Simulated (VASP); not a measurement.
# HfAu2 (I4/mmm) in VASP: further runs

The runs below take HfAu2 through single point, with PBEsol.

Everything below comes from runs of VASP 6.6.1. Logs are shortened: lines on timing, memory, paths and dates and some standing lists are left out, and cuts for length are marked.

## (1) The cell of the first run

It takes space group I4/mmm (No. 139, tetragonal). The conventional cell has a = 3.525 Å, b = 3.525 Å, c = 8.150 Å, α = 90.00°, β = 90.00°, γ = 90.00°. Hf (site symmetry 4/mmm) has 10 Au at 2.71 to 2.84 Å and 4 Hf at 3.53 Å within 3.6 Å. Au (site symmetry 4mm) has 5 Hf at 2.71 to 2.84 Å and 9 Au at 2.73 to 3.53 Å within 3.6 Å.

## (2) Single point, PBEsol (strain along c alone, the other axes held: -6.0 %, then relaxed in part)

The input, INCAR:

```
PREC = Accurate ; ENCUT = 520
EDIFF = 1E-6 ; ISMEAR = 0
SIGMA = 0.1 ; LREAL = False
LASPH = True ; NELM = 100
ALGO = Fast ; ISIF = 2
LWAVE = False ; LCHARG = True
GGA = PS ; LELF = True
LVHAR = True ; NBANDS = 41
```

The input, KPOINTS:

```
regular mesh
0
Gamma
  10 10 4
```

The input, POSCAR:

```
HfAu2
1.0
    3.5250057755      0.0000000000      0.0000000000
    0.0000000000      3.5250057755      0.0000000000
    0.0000000000      0.0000000000      8.1503904872
Hf Au
2 4
Direct
    0.0000000000      0.0000000000      0.0000000000
    0.5000000000      0.5000000000      0.5000000000
    0.5000000000      0.5000000000      0.1676494033
    0.0000000000      0.0000000000      0.3323505967
    0.0000000000      0.0000000000      0.6676494033
    0.5000000000      0.5000000000      0.8323505967
```

Potentials or basis: VASP PAW PBE potentials, release 64 (Hf_pv, Au).

Command:

```console
cat potpaw_PBE.64/Hf_pv/POTCAR potpaw_PBE.64/Au/POTCAR > POTCAR
mpirun -np 1 vasp_std > vasp.out
```

OUTCAR:

```text
PREC = Accurate
   ENCUT = 520
   EDIFF = 1E-6
   ISMEAR = 0
   LREAL = False
   LASPH = True
   NELM = 100
   ISIF = 2
   GGA = PS

 ion  position               nearest neighbor table
   1  0.000  0.000  0.000-   4 2.71   5 2.71   3 2.84   6 2.84   3 2.84   6 2.84   3 2.84   6 2.84
                             3 2.84   6 2.84
   2  0.500  0.500  0.500-   3 2.71   6 2.71   5 2.84   4 2.84   4 2.84   5 2.84   4 2.84   5 2.84
                             4 2.84   5 2.84
   3  0.500  0.500  0.168-   2 2.71   6 2.73   4 2.83   4 2.83   4 2.83   4 2.83   1 2.84   1 2.84
                             1 2.84   1 2.84
   4  0.000  0.000  0.332-   1 2.71   5 2.73   3 2.83   3 2.83   3 2.83   3 2.83   2 2.84   2 2.84
                             2 2.84   2 2.84
   5  0.000  0.000  0.668-   1 2.71   4 2.73   6 2.83   6 2.83   6 2.83   6 2.83   2 2.84   2 2.84
                             2 2.84   2 2.84
   6  0.500  0.500  0.832-   2 2.71   3 2.73   5 2.83   5 2.83   5 2.83   5 2.83   1 2.84   1 2.84
                             1 2.84   1 2.84

  LATTYP: Found a simple tetragonal cell.
 ALAT       =     3.5250057755
 C/A-ratio  =     2.3121637258

  Lattice vectors:

 A1 = (   3.5250057755,   0.0000000000,   0.0000000000)
 A2 = (   0.0000000000,   3.5250057755,   0.0000000000)
 A3 = (   0.0000000000,   0.0000000000,   8.1503904872)

Analysis of symmetry for initial positions (statically):
=====================================================================
 Subroutine PRICEL returns following result:

  LATTYP: Found a body centered tetragonal cell.
 ALAT       =     3.5250057755
 C/A-ratio  =     2.3121637258

  Lattice vectors:

 A1 = (   1.7625028878,  -1.7625028877,  -4.0751952436)
 A2 = (  -1.7625028878,   1.7625028877,  -4.0751952436)
 A3 = (   1.7625028878,   1.7625028878,   4.0751952436)

   2 primitive cells build up your supercell.

 Routine SETGRP: Setting up the symmetry group for a
 simple tetragonal supercell.

 Subroutine GETGRP returns: Found 16 space group operations
 (whereof 16 operations were pure point group operations)
 out of a pool of 16 trial point group operations.

The static configuration has the point symmetry D_4h.

Analysis of symmetry for dynamics (positions and initial velocities):
=====================================================================
 Subroutine PRICEL returns following result:

  LATTYP: Found a body centered tetragonal cell.
 ALAT       =     3.5250057755
 C/A-ratio  =     2.3121637258

  Lattice vectors:

 A1 = (   1.7625028878,  -1.7625028877,  -4.0751952436)
 A2 = (  -1.7625028878,   1.7625028877,  -4.0751952436)
 A3 = (   1.7625028878,   1.7625028878,   4.0751952436)

   2 primitive cells build up your supercell.

 Routine SETGRP: Setting up the symmetry group for a
 simple tetragonal supercell.

 Subroutine GETGRP returns: Found 16 space group operations
 (whereof 16 operations were pure point group operations)
 out of a pool of 16 trial point group operations.

The dynamic configuration has the point symmetry D_4h.

 Subroutine INISYM returns: Found 16 space group operations
 (whereof 16 operations are pure point group operations),
 and found     2 'primitive' translations

----------------------------------------------------------------------------------------

                                     Primitive cell

  volume of cell :      50.6370

  direct lattice vectors                    reciprocal lattice vectors
     1.762502888 -1.762502888 -4.075195244     0.283687478  0.000000000 -0.122693508
    -1.762502888  1.762502888 -4.075195244     0.000000000  0.283687478 -0.122693508
     1.762502888  1.762502888  4.075195244     0.283687478  0.283687478  0.000000000

  length of vectors
     4.777033508  4.777033508  4.777033508     0.309082970  0.309082970  0.401194680

  position of ions in fractional coordinates (direct lattice)
     0.000000000  0.000000000  0.000000000
     0.332350597  0.332350597  0.000000000
     0.667649403  0.667649403  0.000000000

  ion indices of the primitive-cell ions
   primitive index   ion index
                 1           1
                 2           5
                 3           4

----------------------------------------------------------------------------------------

 KPOINTS: regular mesh

Automatic generation of k-mesh.
 Grid dimensions read from file:
 generate k-points for:   10   10    4

 Generating k-lattice:

  Cartesian coordinates                     Fractional coordinates (reciprocal lattice)
     0.028368748  0.000000000  0.000000000     0.100000000  0.000000000  0.000000000
     0.000000000  0.028368748  0.000000000     0.000000000  0.100000000  0.000000000
     0.000000000  0.000000000  0.030673377     0.000000000  0.000000000  0.250000000

  Length of vectors
     0.028368748  0.028368748  0.030673377

  Shift w.r.t. Gamma in fractional coordinates (k-lattice)
     0.000000000  0.000000000  0.000000000

 Subroutine IBZKPT returns following result:
 ===========================================

 Found     63 irreducible k-points:

 Following reciprocal coordinates:
            Coordinates               Weight
  0.000000  0.000000  0.000000      1.000000
  0.100000  0.000000  0.000000      4.000000
  0.200000  0.000000  0.000000      4.000000
  0.300000  0.000000  0.000000      4.000000
  0.400000  0.000000  0.000000      4.000000
  0.500000  0.000000  0.000000      2.000000
[... 16 lines left out ...]
  0.100000  0.000000  0.250000      8.000000
  0.200000  0.000000  0.250000      8.000000
 [... further k-points ...]
   k-points           NKPTS =     63   k-points in BZ     NKDIM =     63   number of bands    NBANDS=     41
   number of dos      NEDOS =    301   number of ions     NIONS =      6
   total plane-waves  NPLWV =  50176
   dimension x,y,z NGX =    28 NGY =   28 NGZ =   64
   dimension x,y,z NGXF=    56 NGYF=   56 NGZF=  128
   ions per type =               2   4
   NGX,Y,Z   is equivalent  to a cutoff of  13.21, 13.21, 13.05 a.u.
   NGXF,Y,Z  is equivalent  to a cutoff of  26.41, 26.41, 26.11 a.u.
 SYSTEM =  unknown system
   PREC   = accura    normal or accurate (medium, high low for compatibility)
   ISTART =      0    job   : 0-new  1-cont  2-samecut
   ICHARG =      2    charge: 1-file 2-atom 10-const
   ISPIN  =      1    spin polarized calculation?
   LNONCOLLINEAR =      F non collinear calculations
   LSORBIT =      F    spin-orbit coupling
   LASPH  =      T    aspherical Exc in radial PAW
   ENCUT  =  520.0 eV  38.22 Ry    6.18 a.u.   6.55  6.55 15.15*2*pi/ulx,y,z
   NELM   =    100;   NELMIN=  2; NELMDL= -5     # of ELM steps
   EDIFF  = 0.1E-05   stopping-criterion for ELM
   LREAL  =      F    real-space projection
   EDIFFG = 0.1E-04   stopping-criterion for IOM
   NSW    =      0    number of steps for IOM
   IBRION =     -1    ionic relax: 0-MD 1-quasi-New 2-CG
   NFREE  =      0    steps in history (QN), initial steepest desc. (CG)
   ISIF   =      2    stress and relaxation
   ISYM   =      2    0-nonsym 1-usesym 2-fastsym
   POTIM  = 0.5000    time-step for ionic-motion
   TEBEG  =    0.0;   TEEND  =   0.0 temperature during run
   PSTRESS=    0.0 pullay stress
   NELECT =      64.0000    total number of electrons
   NUPDOWN=      -1.0000    fix difference up-down
   EMIN   =  10.00;   EMAX   =-10.00  energy-range for DOS
   EFERMI =   0.00;   METHOD = LEGACY
   ISMEAR =     0;   SIGMA  =   0.10  broadening in eV -4-tet -1-fermi 0-gaus
   EFERMI_NEDOS =   21; number of points for ismear=-14 and -15
   IALGO  =     68    algorithm
   IMIX   =      4    mixing-type and parameters
     AMIX     =   0.40;   BMIX     =  1.00
     AMIX_MAG =   1.60;   BMIX_MAG =  1.00
  volume/ion in A,a.u.               =      16.88       113.91
  Fermi-wavevector in a.u.,A,eV,Ry     =   1.404868  2.654815 26.853187  1.973654
  Thomas-Fermi vector in A             =   2.527386
   LORBIT       =      0    0 simple, 1 ext, 2 COOP (PROOUT), +10 PAW based schemes
   GGA     = PS    functional components
   LHFCALC =     F    Hartree Fock is set to
   AEXX    =    0.0000 exact exchange contribution
   IVDW    =     0    specifies the selected vdW correction
   LEPSILON=     F    determine dielectric tensor
   LRPA    =     F    only Hartree local field effects (RPA)
 non-spin polarized calculation
 RMM-DIIS sequential band-by-band and
 Gauss-broadening in eV      SIGMA  =   0.10
  energy-cutoff  :      520.00
  volume of cell :      101.27
 maximum number of plane-waves:      2774
 NGX is ok and might be reduce to    28
   NGX = 13   NGY = 13   NGZ = 31

 number of electron      64.0000013 magnetization

 Free energy of the ion-electron system (eV)
  ---------------------------------------------------
  ext. energy  EPLUGINS =         0.00000000
  ---------------------------------------------------
  free energy    TOTEN  =       -40.03010823 eV

  energy without entropy =      -40.01637004  energy(sigma->0) =      -40.02323913

 E-fermi :   9.8443     XC(G=0): -12.8968

 val. band max:        9.8431511129   @ k =   0.5000   0.4000   0.5000
 cond. band min:       9.8462677767   @ k =   0.1000   0.0000   0.5000
 fundamental gap:      0.0031166637
 Fermi energy:         9.8443339767

 k-point     1 :       0.0000    0.0000    0.0000
  band No.  band energies     occupation
      1     -21.7589      2.00000
      2     -21.7391      2.00000
      3     -21.6779      2.00000
      4     -21.6779      2.00000
      5     -21.6742      2.00000
      6     -21.6742      2.00000
[... 33 lines left out ...]
     40      13.3632      0.00000
     41      13.3638      0.00000

 k-point     2 :       0.1000    0.0000    0.0000
  band No.  band energies     occupation
      1     -21.7561      2.00000
      2     -21.7374      2.00000
      3     -21.6938      2.00000
      4     -21.6901      2.00000
      5     -21.6769      2.00000
      6     -21.6733      2.00000
[... 33 lines left out ...]
     40      12.8739      0.00000
     41      13.0530      0.00000

 k-point     3 :       0.2000    0.0000    0.0000
  band No.  band energies     occupation
      1     -21.7487      2.00000
      2     -21.7353      2.00000
      3     -21.7330      2.00000
      4     -21.7318      2.00000
      5     -21.6743      2.00000
      6     -21.6712      2.00000
[... 33 lines left out ...]
     40      12.8310      0.00000
     41      13.4684      0.00000

 k-point     4 :       0.3000    0.0000    0.0000
  band No.  band energies     occupation
      1     -21.7857      2.00000
      2     -21.7829      2.00000
      3     -21.7392      2.00000
      4     -21.7280      2.00000
      5     -21.6710      2.00000
      6     -21.6687      2.00000
[... 825 lines left out ...]
     40      13.0673      0.00000
     41      14.6142      0.00000

 k-point    23 :       0.1000    0.0000    0.2500
  band No.  band energies     occupation
      1     -21.7536      2.00000
      2     -21.7404      2.00000
      3     -21.6932      2.00000
      4     -21.6906      2.00000
      5     -21.6764      2.00000
      6     -21.6739      2.00000
[... 33 lines left out ...]
     40      13.2344      0.00000
     41      14.1444      0.00000

 k-point    24 :       0.2000    0.0000    0.2500
  band No.  band energies     occupation
      1     -21.7476      2.00000
      2     -21.7391      2.00000
      3     -21.7313      2.00000
      4     -21.7311      2.00000
      5     -21.6738      2.00000
      6     -21.6716      2.00000
[... 33 lines left out ...]
     40      13.4842      0.00000
     41      13.5579      0.00000

 [... further k-points ...]

------------------------ aborting loop because EDIFF is reached ----------------------------------------

  FORCE on cell =-STRESS in cart. coord.  units (eV):
  Direction    XX          YY          ZZ          XY          YZ          ZX
  --------------------------------------------------------------------------------------
  -------------------------------------------------------------------------------------
  Total        5.2816966      5.2816966     15.7426319      0.0000000      0.0000000      0.0000000
  in kB       83.5575994     83.5575994    249.0518890      0.0000000      0.0000000      0.0000000
  external PRESSURE =     138.7223626 kB  Pullay stress =       0.0000000 kB

 VOLUME and BASIS-vectors are now :
 -----------------------------------------------------------------------------
  energy-cutoff  :      520.00
  volume of cell :      101.27
      direct lattice vectors                 reciprocal lattice vectors
     3.525005775  0.000000000  0.000000000     0.283687478  0.000000000  0.000000000
     0.000000000  3.525005775  0.000000000     0.000000000  0.283687478  0.000000000
     0.000000000  0.000000000  8.150390487     0.000000000  0.000000000  0.122693508

 POSITION                                       TOTAL-FORCE (eV/Angst)
 -----------------------------------------------------------------------------------
      0.00000      0.00000      0.00000         0.000000      0.000000      0.000000
      1.76250      1.76250      4.07520         0.000000      0.000000      0.000000
      1.76250      1.76250      1.36641        -0.000000     -0.000000     -0.018077
      0.00000      0.00000      2.70879         0.000000      0.000000      0.018077
      0.00000      0.00000      5.44160         0.000000      0.000000     -0.018077
      1.76250      1.76250      6.78398         0.000000     -0.000000      0.018077
 -----------------------------------------------------------------------------------
    total drift:                                0.000000      0.000000      0.000000

  FREE ENERGIE OF THE ION-ELECTRON SYSTEM (eV)
  ---------------------------------------------------
  free  energy   TOTEN  =       -40.0301082289 eV

  energy  without entropy=      -40.0163700404  energy(sigma->0) =      -40.02323913
```

Wall time 2.6 min (1 thread of AMD EPYC 9R45 (Zen 5), shared host); peak memory 0.33 GiB.

Results:

```
Free energy            : -40.0301 eV
Pressure               : 13.9 GPa
Largest force          : 0.018 eV/Å
Band gap on the k mesh : zero (bands 32 and 33 overlap by 0.59 eV)
```

Forces on the atoms (eV/Å):
```
Hf   0.000  0.000  0.000
Hf   0.000  0.000  0.000
Au   0.000  0.000 -0.018
Au   0.000  0.000  0.018
Au   0.000  0.000 -0.018
Au   0.000  0.000  0.018
```

Stress tensor (GPa, compression positive):
```
 8.36  0.00  0.00
 0.00  8.36  0.00
 0.00  0.00 24.91
```

Caveat: the cell differs from its parent crystal (strain along c alone, the other axes held: -6.0 %, then relaxed in part); the stress differs along the axes, from 8 to 25 GPa; the PAW data sets were made with another functional, which shifts forces and pressure a little; spin-orbit coupling is left out, which moves the levels of the heavy elements.

(Part 1 of 2 ends here.)

The gap in the log of VASP goes by the Fermi energy; the results here count the filled bands.